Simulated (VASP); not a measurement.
# YSe (I4/mmm) in VASP: further runs

Runs on YSe. Level: r2SCAN. Tasks: single point.

Program: VASP 6.6.1. These are calculated values, not measurements. Logs are shortened: lines on timing, memory, paths and dates and some standing lists are left out, and cuts for length are marked.

## (1) The cell of the first run

The structure is tetragonal, space group I4/mmm (No. 139). The conventional cell has a = 4.005 Å, b = 4.005 Å, c = 5.836 Å, α = 90.00°, β = 90.00°, γ = 90.00°. Within 3.7 Å of Y (site symmetry 4/mmm) lie 6 Se at 2.83 to 2.92 Å. Within 3.7 Å of Se (site symmetry 4/mmm) lie 6 Y at 2.83 to 2.92 Å.

## (2) Single point, r2SCAN (strain -0.015 along x and y, +0.015 along z)

POSCAR reads:

```
YSe
1.0
    0.0000000000      2.8318750000      2.9181250000
    2.8318750000      0.0000000000      2.9181250000
    2.8318750000      2.8318750000      0.0000000000
Y Se
1 1
Direct
    0.0000000000      0.0000000000      0.0000000000
    0.5000000000      0.5000000000      0.5000000000
```

INCAR.step1 reads:

```
SYSTEM = YSe
  ALGO = Normal
  EDIFF = 1E-4
  ENCUT = 520
  GGA = PE
  ISMEAR = 0
  LASPH = .True.
  LCHARG = .False.
  LREAL = .False.
  LWAVE = .True.
  NBANDS = 16
  NELM = 100
  PREC = Accurate
  SIGMA = 0.15
```

INCAR.step2 reads:

```
SYSTEM = YSe
  ALGO = Normal
  EDIFF = 1E-6
  ENCUT = 520
  ISIF = 2
  ISMEAR = 0
  ISTART = 1
  LASPH = .True.
  LCHARG = .False.
  LMIXTAU = .True.
  LREAL = .False.
  LWAVE = .False.
  METAGGA = R2SCAN
  NBANDS = 16
  NELM = 100
  PREC = Accurate
  SIGMA = 0.15
```

KPOINTS reads:

```
k-points
0
Gamma
  14 14 14
  0 0 0
```

Potentials or basis: VASP PAW PBE potentials, release 64 (Y_sv, Se).

Run with:

```bash
cat potpaw_PBE.64/Y_sv/POTCAR potpaw_PBE.64/Se/POTCAR > POTCAR
cp INCAR.step1 INCAR
mpirun -np 1 vasp_std > vasp.out
cp INCAR.step2 INCAR
mpirun -np 1 vasp_std > vasp.out
```

OUTCAR:

```text
SYSTEM = YSe
   EDIFF = 1E-6
   ENCUT = 520
   ISIF = 2
   ISMEAR = 0
   ISTART = 1
   LASPH = .True.
   LREAL = .False.
   METAGGA = R2SCAN
   NELM = 100
   PREC = Accurate

 ion  position               nearest neighbor table
   1  0.000  0.000  0.000-   2 2.83   2 2.83   2 2.83   2 2.83   2 2.92   2 2.92
   2  0.500  0.500  0.500-   1 2.83   1 2.83   1 2.83   1 2.83   1 2.92   1 2.92

  LATTYP: Found a body centered tetragonal cell.
 ALAT       =     4.0048760319
 C/A-ratio  =     1.4572860567

  Lattice vectors:

 A1 = (  -2.8318750000,   0.0000000000,   2.9181250000)
 A2 = (   2.8318750000,   0.0000000000,   2.9181250000)
 A3 = (   0.0000000000,   2.8318750000,  -2.9181250000)

Analysis of symmetry for initial positions (statically):
=====================================================================
 Subroutine PRICEL returns:
 Original cell was already a primitive cell.

 Routine SETGRP: Setting up the symmetry group for a
 body centered tetragonal supercell.

 Subroutine GETGRP returns: Found 16 space group operations
 (whereof 16 operations were pure point group operations)
 out of a pool of 16 trial point group operations.

The static configuration has the point symmetry D_4h.

Analysis of symmetry for dynamics (positions and initial velocities):
=====================================================================
 Subroutine PRICEL returns:
 Original cell was already a primitive cell.

 Routine SETGRP: Setting up the symmetry group for a
 body centered tetragonal supercell.

 Subroutine GETGRP returns: Found 16 space group operations
 (whereof 16 operations were pure point group operations)
 out of a pool of 16 trial point group operations.

The dynamic configuration has the point symmetry D_4h.

 Subroutine INISYM returns: Found 16 space group operations
 (whereof 16 operations are pure point group operations),
 and found     1 'primitive' translations

----------------------------------------------------------------------------------------

                                     Primitive cell

  volume of cell :      46.8039

  direct lattice vectors                    reciprocal lattice vectors
     0.000000000  2.831875000  2.918125000    -0.176561465  0.176561465  0.171342900
     2.831875000  0.000000000  2.918125000     0.176561465 -0.176561465  0.171342900
     2.831875000  2.831875000  0.000000000     0.176561465  0.176561465 -0.171342900

  length of vectors
     4.066321376  4.066321376  4.004876032     0.302830467  0.302830467  0.302830467

[... 81 lines left out ...]
   LREAL  =      F    real-space projection
   EDIFFG = 0.1E-04   stopping-criterion for IOM
   NSW    =      0    number of steps for IOM
   IBRION =     -1    ionic relax: 0-MD 1-quasi-New 2-CG
   NFREE  =      0    steps in history (QN), initial steepest desc. (CG)
   ISIF   =      2    stress and relaxation
   ISYM   =      2    0-nonsym 1-usesym 2-fastsym
   POTIM  = 0.5000    time-step for ionic-motion
   TEBEG  =    0.0;   TEEND  =   0.0 temperature during run
   PSTRESS=    0.0 pullay stress
   NELECT =      17.0000    total number of electrons
   NUPDOWN=      -1.0000    fix difference up-down
   EMIN   =  10.00;   EMAX   =-10.00  energy-range for DOS
   EFERMI =   0.00;   METHOD = LEGACY
   ISMEAR =     0;   SIGMA  =   0.15  broadening in eV -4-tet -1-fermi 0-gaus
   EFERMI_NEDOS =   21; number of points for ismear=-14 and -15
   IALGO  =     38    algorithm
   IMIX   =      4    mixing-type and parameters
     AMIX     =   0.40;   BMIX     =  1.00
     AMIX_MAG =   1.60;   BMIX_MAG =  1.00
  volume/ion in A,a.u.               =      23.40       157.92
  Fermi-wavevector in a.u.,A,eV,Ry     =   1.168056  2.207306 18.563185  1.364356
  Thomas-Fermi vector in A             =   2.304548
   LORBIT       =      0    0 simple, 1 ext, 2 COOP (PROOUT), +10 PAW based schemes
   METAGGA = R2SCAN    functional components
   LHFCALC =     F    Hartree Fock is set to
   AEXX    =    0.0000 exact exchange contribution
   IVDW    =     0    specifies the selected vdW correction
   LEPSILON=     F    determine dielectric tensor
   LRPA    =     F    only Hartree local field effects (RPA)
 non-spin polarized calculation
 Gauss-broadening in eV      SIGMA  =   0.15
  energy-cutoff  :      520.00
  volume of cell :       46.80
 maximum number of plane-waves:      1287
   NGX = 15   NGY = 15   NGZ = 15

 number of electron      17.0000002 magnetization

 Free energy of the ion-electron system (eV)
  ---------------------------------------------------
  ext. energy  EPLUGINS =         0.00000000
  ---------------------------------------------------
  free energy    TOTEN  =       -38.61021918 eV

  energy without entropy =      -38.59834777  energy(sigma->0) =      -38.60428347

 E-fermi :   6.3283     XC(G=0): -10.7388

 val. band max:        6.3213471255   @ k =  -0.2857   0.3571   0.2857
 cond. band min:       6.3317798773   @ k =  -0.0714   0.0714   0.0000
 fundamental gap:      0.0104327518
 Fermi energy:         6.3283219625

 k-point     1 :       0.0000    0.0000    0.0000
  band No.  band energies     occupation
      1     -39.0705      2.00000
      2     -18.3845      2.00000
      3     -18.3820      2.00000
      4     -18.3820      2.00000
      5      -9.7629      2.00000
      6       2.7574      2.00000
[... 433 lines left out ...]
      3     -18.4070      2.00000
      4     -18.4069      2.00000
      5      -9.2618      2.00000
      6       0.3642      2.00000
[... 8 lines left out ...]
     15      13.8410      0.00000
     16      14.9461      0.00000

 [... further k-points ...]

------------------------ aborting loop because EDIFF is reached ----------------------------------------

  FORCE on cell =-STRESS in cart. coord.  units (eV):
  Direction    XX          YY          ZZ          XY          YZ          ZX
  --------------------------------------------------------------------------------------
  -------------------------------------------------------------------------------------
  Total        1.1497061      1.1497061     -0.5355981      0.0000000     -0.0000000      0.0000000
  in kB       39.3564016     39.3564016    -18.3344349      0.0000000     -0.0000000      0.0000000
  external PRESSURE =      20.1261227 kB  Pullay stress =       0.0000000 kB

 VOLUME and BASIS-vectors are now :
 -----------------------------------------------------------------------------
  energy-cutoff  :      520.00
  volume of cell :       46.80
      direct lattice vectors                 reciprocal lattice vectors
     0.000000000  2.831875000  2.918125000    -0.176561465  0.176561465  0.171342900
     2.831875000  0.000000000  2.918125000     0.176561465 -0.176561465  0.171342900
     2.831875000  2.831875000  0.000000000     0.176561465  0.176561465 -0.171342900

 POSITION                                       TOTAL-FORCE (eV/Angst)
 -----------------------------------------------------------------------------------
      0.00000      0.00000      0.00000        -0.000000     -0.000000      0.000000
      2.83188      2.83188      2.91812         0.000000      0.000000      0.000000
 -----------------------------------------------------------------------------------
    total drift:                               -0.000000      0.000000      0.000000

  FREE ENERGIE OF THE ION-ELECTRON SYSTEM (eV)
  ---------------------------------------------------
  free  energy   TOTEN  =       -38.6102191779 eV

  energy  without entropy=      -38.5983477668  energy(sigma->0) =      -38.60428347
```

OUTCAR.step1:

```text
SYSTEM = YSe
   EDIFF = 1E-4
   ENCUT = 520
   GGA = PE
   ISMEAR = 0
   LASPH = .True.
   LREAL = .False.
[... 677 lines left out ...]
      0.00000      0.00000      0.00000        -0.000000     -0.000000      0.000000
      2.83188      2.83188      2.91812         0.000000      0.000000     -0.000000
 -----------------------------------------------------------------------------------
    total drift:                               -0.000000      0.000000      0.000000

  FREE ENERGIE OF THE ION-ELECTRON SYSTEM (eV)
  ---------------------------------------------------
  free  energy   TOTEN  =       -13.4688344521 eV

  energy  without entropy=      -13.4563409530  energy(sigma->0) =      -13.46258770
```

OSZICAR.step1:

```text
N       E                     dE             d eps       ncg     rms          rms(c)
DAV:   1     0.595681619565E+02    0.59568E+02   -0.79314E+03  7808   0.969E+02
DAV:   2    -0.108437931806E+02   -0.70412E+02   -0.66567E+02 10864   0.201E+02
DAV:   3    -0.140173436179E+02   -0.31736E+01   -0.31562E+01 10056   0.335E+01
DAV:   4    -0.140988253997E+02   -0.81482E-01   -0.81443E-01 10432   0.519E+00
DAV:   5    -0.141006408677E+02   -0.18155E-02   -0.18154E-02  9848   0.638E-01    0.244E+01
DAV:   6    -0.135328136665E+02    0.56783E+00   -0.71030E-01  9176   0.515E+00    0.175E+01
DAV:   7    -0.134861789113E+02    0.46635E-01   -0.43694E-01 11392   0.401E+00    0.448E+00
DAV:   8    -0.134696078196E+02    0.16571E-01   -0.94647E-02  8904   0.196E+00    0.284E-01
DAV:   9    -0.134688835404E+02    0.72428E-03   -0.63153E-03  9056   0.546E-01    0.138E-01
DAV:  10    -0.134688344521E+02    0.49088E-04   -0.31629E-04  9896   0.146E-01
   1 F= -.13468834E+02 E0= -.13462588E+02  d E =-.124935E-01
```

It took 20 min on 1 thread of Intel Xeon 8259CL, shared host; peak memory 0.36 GiB.

What came out:

| Quantity | Value |
| --- | --- |
| Free energy | -38.6102 eV |
| Pressure | 2.0 GPa |
| Band gap on the k mesh | zero (an odd number of electrons rules out a gap without spin polarisation) |

Stress tensor (GPa, compression positive):
```
 3.94  0.00  0.00
 0.00  3.94  0.00
 0.00  0.00 -1.83
```

Levels at points of the mesh, in eV from the Fermi level:
```
           k point  band 5  band 6  band 7  band 8  band 9  band 10  band 11  band 12  band 13  band 14
(0.00, 0.00, 0.00)  -16.09   -3.57   -3.50   -3.50   -0.41    -0.14    -0.14     0.40     0.65     1.28
(0.50, 0.00, 0.00)  -14.97   -7.37   -5.39   -5.39    1.83     2.35     2.43     2.52     5.59     5.77
(0.50, 0.50, 0.00)  -15.49   -6.12   -4.33   -4.33   -2.23     1.65     2.89     3.28     3.28     3.57
(0.50, 0.00, 0.50)  -15.46   -5.96   -4.45   -4.45   -2.22     1.72     2.84     3.16     3.38     3.68
```

Caveat: the cell differs from its parent crystal (strain -0.015 along x and y, +0.015 along z); the stress differs along the axes, from -2 to 4 GPa; the PAW data sets were made with another functional, which shifts forces and pressure a little; an odd number of electrons without spin polarisation forces a metal; a magnetic or distorted state may lie lower.

## (3) Single point, r2SCAN (strain -0.015 along x and y, +0.030 along z)

POSCAR reads:

```
YSe
1.0
    0.0000000000      2.8318750000      2.9612500000
    2.8318750000      0.0000000000      2.9612500000
    2.8318750000      2.8318750000      0.0000000000
Y Se
1 1
Direct
    0.0000000000      0.0000000000      0.0000000000
    0.5000000000      0.5000000000      0.5000000000
```

INCAR.step1 reads:

```
ALGO = Normal ; EDIFF = 1E-4
ENCUT = 520 ; GGA = PE
ISMEAR = 0 ; LASPH = T
LCHARG = F ; LREAL = F
LWAVE = T ; NBANDS = 16
NELM = 80 ; PREC = Accurate
SIGMA = 0.15
```

INCAR.step2 reads:

```
ALGO = Normal ; EDIFF = 1E-6
ENCUT = 520 ; ISIF = 2
ISMEAR = 0 ; ISTART = 1
LASPH = T ; LCHARG = F
LMIXTAU = T ; LREAL = F
LWAVE = F ; METAGGA = R2SCAN
NBANDS = 16 ; NELM = 80
PREC = Accurate ; SIGMA = 0.15
```

KPOINTS reads:

```
k-points
0
Gamma
  14 14 14
```

Potentials or basis: VASP PAW PBE potentials, release 64 (Y_sv, Se).

Run with:

```bash
cat potpaw_PBE.64/Y_sv/POTCAR potpaw_PBE.64/Se/POTCAR > POTCAR
cp INCAR.step1 INCAR
mpirun -np 1 vasp_std > vasp.out
cp INCAR.step2 INCAR
mpirun -np 1 vasp_std > vasp.out
```

OUTCAR:

```text
EDIFF = 1E-6
   ENCUT = 520
   ISIF = 2
   ISMEAR = 0
   ISTART = 1
   LASPH = T
   LREAL = F
   METAGGA = R2SCAN
   NELM = 80
   PREC = Accurate

 ion  position               nearest neighbor table
   1  0.000  0.000  0.000-   2 2.83   2 2.83   2 2.83   2 2.83   2 2.96   2 2.96
   2  0.500  0.500  0.500-   1 2.83   1 2.83   1 2.83   1 2.83   1 2.96   1 2.96

  LATTYP: Found a body centered tetragonal cell.
 ALAT       =     4.0048760319
 C/A-ratio  =     1.4788223038

  Lattice vectors:

[... 643 lines left out ...]
------------------------ aborting loop because EDIFF is reached ----------------------------------------

  FORCE on cell =-STRESS in cart. coord.  units (eV):
  Direction    XX          YY          ZZ          XY          YZ          ZX
  --------------------------------------------------------------------------------------
  -------------------------------------------------------------------------------------
  Total        1.0518944      1.0518944     -1.2675991      0.0000000      0.0000000     -0.0000000
  in kB       35.4837483     35.4837483    -42.7601546      0.0000000      0.0000000     -0.0000000
  external PRESSURE =       9.4024473 kB  Pullay stress =       0.0000000 kB

 VOLUME and BASIS-vectors are now :
 -----------------------------------------------------------------------------
  energy-cutoff  :      520.00
  volume of cell :       47.50
      direct lattice vectors                 reciprocal lattice vectors
     0.000000000  2.831875000  2.961250000    -0.176561465  0.176561465  0.168847615
     2.831875000  0.000000000  2.961250000     0.176561465 -0.176561465  0.168847615
     2.831875000  2.831875000  0.000000000     0.176561465  0.176561465 -0.168847615

 POSITION                                       TOTAL-FORCE (eV/Angst)
 -----------------------------------------------------------------------------------
      0.00000      0.00000      0.00000         0.000000     -0.000000      0.000000
      2.83188      2.83188      2.96125        -0.000000      0.000000     -0.000000
 -----------------------------------------------------------------------------------
    total drift:                               -0.000000      0.000000      0.000000

  FREE ENERGIE OF THE ION-ELECTRON SYSTEM (eV)
  ---------------------------------------------------
  free  energy   TOTEN  =       -38.5969583470 eV

  energy  without entropy=      -38.5848809121  energy(sigma->0) =      -38.59091963
```

Run time: 19 min. Hardware: 1 thread of Intel Xeon 8259CL, shared host; peak memory 0.36 GiB.

Results:

| Quantity | Value |
| --- | --- |
| Free energy | -38.5970 eV |
| Pressure | 0.9 GPa |
| Band gap on the k mesh | zero (an odd number of electrons rules out a gap without spin polarisation) |

Caveat: the cell differs from its parent crystal (strain -0.015 along x and y, +0.030 along z); the stress differs along the axes, from -4 to 4 GPa; the PAW data sets were made with another functional, which shifts forces and pressure a little; an odd number of electrons without spin polarisation forces a metal; a magnetic or distorted state may lie lower.
